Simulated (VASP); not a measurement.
# AlSi31H (a cell with a defect) in VASP: single point with PBE

Aim: the single point of AlSi31H (a cell with a defect) with PBE.

Program: VASP 6.6.1. These are calculated values, not measurements. Logs are shortened: lines on timing, memory, paths and dates and some standing lists are left out, and cuts for length are marked.

**1. The cell of the first run**

The cell holds a defect, 33 atoms: a = 9.474 Å, b = 9.474 Å, c = 9.474 Å, α = 109.47°, β = 109.47°, γ = 109.47°.

**2. Single point, PBE**

INCAR

```
PREC = Accurate
ENCUT = 400
EDIFF = 1E-6
ISMEAR = -1
SIGMA = 0.01
LREAL = Auto
LASPH = True
NELM = 120
ALGO = Normal
ISIF = 2
LWAVE = False
LCHARG = False
GGA = PE
NELECT = 127.0
NBANDS = 86
GGA_COMPAT = False
```

KPOINTS

```
Automatic mesh
0
Gamma
  1 1 1
  0.25 0.25 0.25
```

POSCAR

```
AlSi31H
1.0
   -5.4697269702      5.4697269702      5.4697269702
    5.4697269702     -5.4697269702      5.4697269702
    5.4697269702      5.4697269702     -5.4697269702
Si Al H
31 1 1
Direct
   -0.0005795715      0.0028072267      0.2535900228
    0.0011433674      0.2550981867      0.0022787932
   -0.0038186049      0.5036271035      0.7541942294
   -0.0011723415      0.7513693223      0.5009751817
    0.2511479080      0.0029656228      0.0011895158
    0.2462493883      0.2497873745      0.7475987044
    0.2108637655      0.4974717522      0.5005378546
    0.2480990735      0.7494036626      0.2480534520
    0.5010365264      0.0021882993      0.7530243042
    0.5015642053      0.2323227195      0.4998940259
    0.4978810496      0.4999967316      0.2327146627
    0.4997817064      0.7534596418     -0.0009053213
    0.7514496997     -0.0017174414      0.5008126887
    0.7428707517      0.2498504230      0.2472549021
    0.7505730406      0.5026220435     -0.0002216433
    0.7644985160      0.7672118872      0.7672040693
    0.0004689382      0.0005542685      0.5005618982
   -0.0137039628      0.2444268648      0.2429100937
   -0.0021034503      0.5019464042      0.0011921507
    0.0035704866      0.7558973610      0.7540570722
    0.2465147147     -0.0000286030      0.2479381708
    0.2464383766      0.2491048393     -0.0041130010
    0.2439983405      0.5023305150      0.7585593122
    0.2505189057      0.7572733845      0.5007459049
    0.4973459707      0.0016280137      0.0001871133
    0.4990904123      0.2531820031      0.7531696235
    0.4995168549      0.7551384843      0.2489114162
    0.7521372433      0.0076255775      0.7532621563
    0.7539176745      0.2499409083      0.5008297031
    0.7507921499      0.5026193099      0.2477475195
    0.7517589933      0.7544706577      0.0057451879
    0.5435690332      0.5063967516      0.5009702867
    0.3506531619      0.4513899718      0.5000132589
```

Potentials or basis: VASP PAW PBE potentials, release 64 (Si, Al, H).

Run with:

```console
cat potpaw_PBE.64/Si/POTCAR potpaw_PBE.64/Al/POTCAR potpaw_PBE.64/H/POTCAR > POTCAR
mpirun -np 1 vasp_std > vasp.out
```

OUTCAR:

```text
PREC = Accurate
   ENCUT = 400
   EDIFF = 1E-6
   ISMEAR = -1
   LREAL = Auto
   LASPH = True
   NELM = 120
   ISIF = 2
   GGA = PE
   NELECT = 127.0

 ion  position               nearest neighbor table
   1  0.999  0.003  0.254-  17 2.34  31 2.35  18 2.37  21 2.37
   2  0.001  0.255  0.002-  19 2.35  28 2.35  18 2.36  22 2.36
   3  0.996  0.504  0.754-  23 2.34  19 2.34  20 2.37  29 2.37
   4  0.999  0.751  0.501-  17 2.36  24 2.37  20 2.37  30 2.37
   5  0.251  0.003  0.001-  25 2.34  20 2.34  21 2.36  22 2.36
   6  0.246  0.250  0.748-  17 2.34  22 2.35  26 2.37  23 2.37
   7  0.211  0.497  0.501-  33 1.53  18 2.34  23 2.34  24 2.36  32 3.12
   8  0.248  0.749  0.248-  19 2.35  27 2.36  24 2.36  21 2.38
   9  0.501  0.002  0.753-  25 2.36  28 2.36  24 2.36  26 2.38
  10  0.502  0.232  0.500-  29 2.34  21 2.34  26 2.35  32 2.49
  11  0.498  0.500  0.233-  22 2.34  30 2.34  27 2.36  32 2.41
  12  0.500  0.753  0.999-  25 2.36  27 2.36  23 2.36  31 2.36
  13  0.751  0.998  0.501-  17 2.35  27 2.36  28 2.36  29 2.38
[... 16 lines left out ...]
  30  0.751  0.503  0.248-  11 2.34  15 2.35   4 2.37  14 2.37
  31  0.752  0.754  0.006-  16 2.34   1 2.35  12 2.36  15 2.36
  32  0.544  0.506  0.501-  33 1.72  16 2.39  11 2.41  10 2.49   7 3.12
  33  0.351  0.451  0.500-   7 1.53  32 1.72

  LATTYP: Found a body centered cubic cell.
 ALAT       =    10.9394539404

  Lattice vectors:

 A1 = (  -5.4697269702,   5.4697269702,   5.4697269702)
 A2 = (   5.4697269702,  -5.4697269702,   5.4697269702)
 A3 = (   5.4697269702,   5.4697269702,  -5.4697269702)

Analysis of symmetry for initial positions (statically):
=====================================================================
 Subroutine PRICEL returns:
 Original cell was already a primitive cell.

 Routine SETGRP: Setting up the symmetry group for a
 body centered cubic supercell.

 Subroutine GETGRP returns: Found  1 space group operations
 (whereof  1 operations were pure point group operations)
 out of a pool of 48 trial point group operations.

The static configuration has the point symmetry C_1 .

Analysis of symmetry for dynamics (positions and initial velocities):
=====================================================================
 Subroutine PRICEL returns:
 Original cell was already a primitive cell.

 Routine SETGRP: Setting up the symmetry group for a
 body centered cubic supercell.
[... 140 lines left out ...]
   LASPH  =      T    aspherical Exc in radial PAW
   ENCUT  =  400.0 eV  29.40 Ry    5.42 a.u.  15.45 15.45 15.45*2*pi/ulx,y,z
   NELM   =    120;   NELMIN=  2; NELMDL= -5     # of ELM steps
   EDIFF  = 0.1E-05   stopping-criterion for ELM
   LREAL  =      T    real-space projection
   EDIFFG = 0.1E-04   stopping-criterion for IOM
   NSW    =      0    number of steps for IOM
[... 5 lines left out ...]
   TEBEG  =    0.0;   TEEND  =   0.0 temperature during run
   PSTRESS=    0.0 pullay stress
   NELECT =     127.0000    total number of electrons
   NUPDOWN=      -1.0000    fix difference up-down
   EMIN   =  10.00;   EMAX   =-10.00  energy-range for DOS
   EFERMI =   0.00;   METHOD = LEGACY
   ISMEAR =    -1;   SIGMA  =   0.01  broadening in eV -4-tet -1-fermi 0-gaus
   EFERMI_NEDOS =   21; number of points for ismear=-14 and -15
   IALGO  =     38    algorithm
   IMIX   =      4    mixing-type and parameters
     AMIX     =   0.40;   BMIX     =  1.00
     AMIX_MAG =   1.60;   BMIX_MAG =  1.00
  volume/ion in A,a.u.               =      19.84       133.86
  Fermi-wavevector in a.u.,A,eV,Ry     =   0.947743  1.790974 12.220972  0.898216
  Thomas-Fermi vector in A             =   2.075865
   LORBIT       =      0    0 simple, 1 ext, 2 COOP (PROOUT), +10 PAW based schemes
   GGA     = PE    functional components
   LHFCALC =     F    Hartree Fock is set to
   AEXX    =    0.0000 exact exchange contribution
   IVDW    =     0    specifies the selected vdW correction
   LEPSILON=     F    determine dielectric tensor
   LRPA    =     F    only Hartree local field effects (RPA)
 non-spin polarized calculation
  energy-cutoff  :      400.00
  volume of cell :      654.57
 maximum number of plane-waves:     11872
 NGX is ok and might be reduce to    64
   NGX = 31   NGY = 31   NGZ = 31

 number of electron     126.9999997 magnetization

 Free energy of the ion-electron system (eV)
  ---------------------------------------------------
  ext. energy  EPLUGINS =         0.00000000
  ---------------------------------------------------
  free energy    TOTEN  =      -176.86267145 eV

  energy without entropy =     -176.84637829  energy(sigma->0) =     -176.85452487

 E-fermi :   5.2352     XC(G=0):  -9.2824

 val. band max:        5.2341063781   @ k =   0.2500   0.2500   0.2500
 cond. band min:       6.9100276165   @ k =   0.2500   0.2500   0.2500
 fundamental gap:      1.6759212384
 Fermi energy:         5.2351737923

 k-point     1 :       0.2500    0.2500    0.2500
  band No.  band energies     occupation
      1      -5.5217      2.00000
      2      -5.4376      2.00000
      3      -5.4235      2.00000
      4      -5.2643      2.00000
      5      -3.8836      2.00000
      6      -3.5889      2.00000
[... 67 lines left out ...]
     74       7.3105      0.00000
     75       7.3559      0.00000
 [bands above 75 left out]

------------------------ aborting loop because EDIFF is reached ----------------------------------------

  FORCE on cell =-STRESS in cart. coord.  units (eV):
  Direction    XX          YY          ZZ          XY          YZ          ZX
  --------------------------------------------------------------------------------------
  -------------------------------------------------------------------------------------
  Total       -0.7672020     -1.4367598     -1.3736542      1.5678593      2.8802147     -2.0937774
  in kB       -1.8778607     -3.5167202     -3.3622582      3.8376090      7.0498279     -5.1248853
  external PRESSURE =      -2.9189463 kB  Pullay stress =       0.0000000 kB

 VOLUME and BASIS-vectors are now :
 -----------------------------------------------------------------------------
  energy-cutoff  :      400.00
  volume of cell :      654.57
      direct lattice vectors                 reciprocal lattice vectors
    -5.469726970  5.469726970  5.469726970     0.000000000  0.091412241  0.091412241
     5.469726970 -5.469726970  5.469726970     0.091412241  0.000000000  0.091412241
     5.469726970  5.469726970 -5.469726970     0.091412241  0.091412241  0.000000000

 POSITION                                       TOTAL-FORCE (eV/Angst)
 -----------------------------------------------------------------------------------
     -4.06413      6.83827      4.09484        -0.003137     -0.001526     -0.006903
      1.40153     -1.37660      1.38911         0.001075     -0.000454     -0.004840
      1.43110      6.81937      4.07831        -0.000759      0.003419     -0.001430
      1.38667      4.09373      6.83290         0.004103     -0.004159     -0.001865
     -1.35098      1.36400      1.38343        -0.005405     -0.001955      0.000327
      4.10851      4.06981     -1.37598         0.002407      0.003851     -0.009424
[... 25 lines left out ...]
      2.53685      2.94349      3.00286         0.015615     -0.025429     -0.013775
      3.28594      2.18393      1.65202         0.009888     -0.010911      0.015810
 -----------------------------------------------------------------------------------
    total drift:                               -0.005024      0.004517     -0.004927

  FREE ENERGIE OF THE ION-ELECTRON SYSTEM (eV)
  ---------------------------------------------------
  free  energy   TOTEN  =      -176.8626714538 eV

  energy  without entropy=     -176.8463782903  energy(sigma->0) =     -176.85452487
```

OSZICAR:

```text
N       E                     dE             d eps       ncg     rms          rms(c)
DAV:   1     0.266129905460E+03    0.26613E+03   -0.40959E+04   172   0.984E+02
DAV:   2    -0.148887137035E+03   -0.41502E+03   -0.38586E+03   202   0.164E+02
DAV:   3    -0.179077681592E+03   -0.30191E+02   -0.29511E+02   216   0.394E+01
DAV:   4    -0.179827748314E+03   -0.75007E+00   -0.74596E+00   200   0.736E+00
DAV:   5    -0.179847129056E+03   -0.19381E-01   -0.19373E-01   200   0.123E+00    0.195E+01
DAV:   6    -0.177805720480E+03    0.20414E+01   -0.12603E+00   192   0.257E+00    0.119E+01
DAV:   7    -0.176852289643E+03    0.95343E+00   -0.30376E+00   184   0.394E+00    0.126E+00
DAV:   8    -0.176855820727E+03   -0.35311E-02   -0.41994E-01   192   0.138E+00    0.877E-01
DAV:   9    -0.176858221320E+03   -0.24006E-02   -0.34983E-02   184   0.495E-01    0.506E-01
DAV:  10    -0.176859889478E+03   -0.16682E-02   -0.13610E-02   200   0.316E-01    0.247E-01
DAV:  11    -0.176862027144E+03   -0.21377E-02   -0.63953E-03   208   0.210E-01    0.142E-01
DAV:  12    -0.176862446332E+03   -0.41919E-03   -0.87523E-04   192   0.717E-02    0.104E-01
DAV:  13    -0.176862672262E+03   -0.22593E-03   -0.57219E-04   184   0.548E-02    0.322E-02
DAV:  14    -0.176862666373E+03    0.58884E-05   -0.14331E-04   200   0.231E-02    0.157E-02
DAV:  15    -0.176862671062E+03   -0.46886E-05   -0.20672E-05   200   0.109E-02    0.134E-02
DAV:  16    -0.176862671454E+03   -0.39213E-06   -0.28279E-06   160   0.467E-03
   1 F= -.17686267E+03 E0= -.17685452E+03  d E =-.162932E-01
```

It used 120 s of CPU time on 1 thread of Intel Xeon 8481C (shared host).

What came out:

```yaml
Free_energy: -176.8627 eV
Largest_force: 0.041 eV/Å
```

Forces on the atoms (eV/Å):
```
Si  -0.003 -0.002 -0.007
Si   0.001  0.000 -0.005
Si  -0.001  0.003 -0.001
Si   0.004 -0.004 -0.002
Si  -0.005 -0.002  0.000
Si   0.002  0.004 -0.009
Si  -0.025  0.031  0.012
Si  -0.006  0.008 -0.001
Si  -0.006  0.005 -0.006
Si  -0.003  0.011 -0.015
Si  -0.008  0.013 -0.020
Si   0.001  0.002 -0.006
Si  -0.001  0.003 -0.003
Si  -0.003 -0.001  0.002
Si   0.004  0.011 -0.003
Si  -0.007  0.018 -0.011
Si   0.003  0.001  0.007
Si   0.003  0.001  0.001
Si  -0.001 -0.006  0.001
Si   0.006  0.002  0.005
Si   0.007 -0.008  0.007
Si  -0.003 -0.005  0.014
Si  -0.003 -0.003  0.001
Si   0.007 -0.009 -0.004
Si   0.005  0.001  0.001
Si  -0.001 -0.005  0.011
Si   0.001 -0.003  0.005
Si   0.002 -0.004  0.003
Si   0.009 -0.012  0.008
Si  -0.006 -0.007  0.004
Si   0.001 -0.007  0.010
Al   0.016 -0.025 -0.014
H    0.010 -0.011  0.016
```

Caveat: the k points lie up to 0.81 Å⁻¹ apart, too coarse for converged energies and pressures of a metal; the cell carries a net charge on a neutralising background, which shifts energy and pressure; the cell is charged against a uniform background, so pressure and absolute levels hang on convention; an odd number of electrons without spin polarisation forces a metal; a magnetic or distorted state may lie lower.
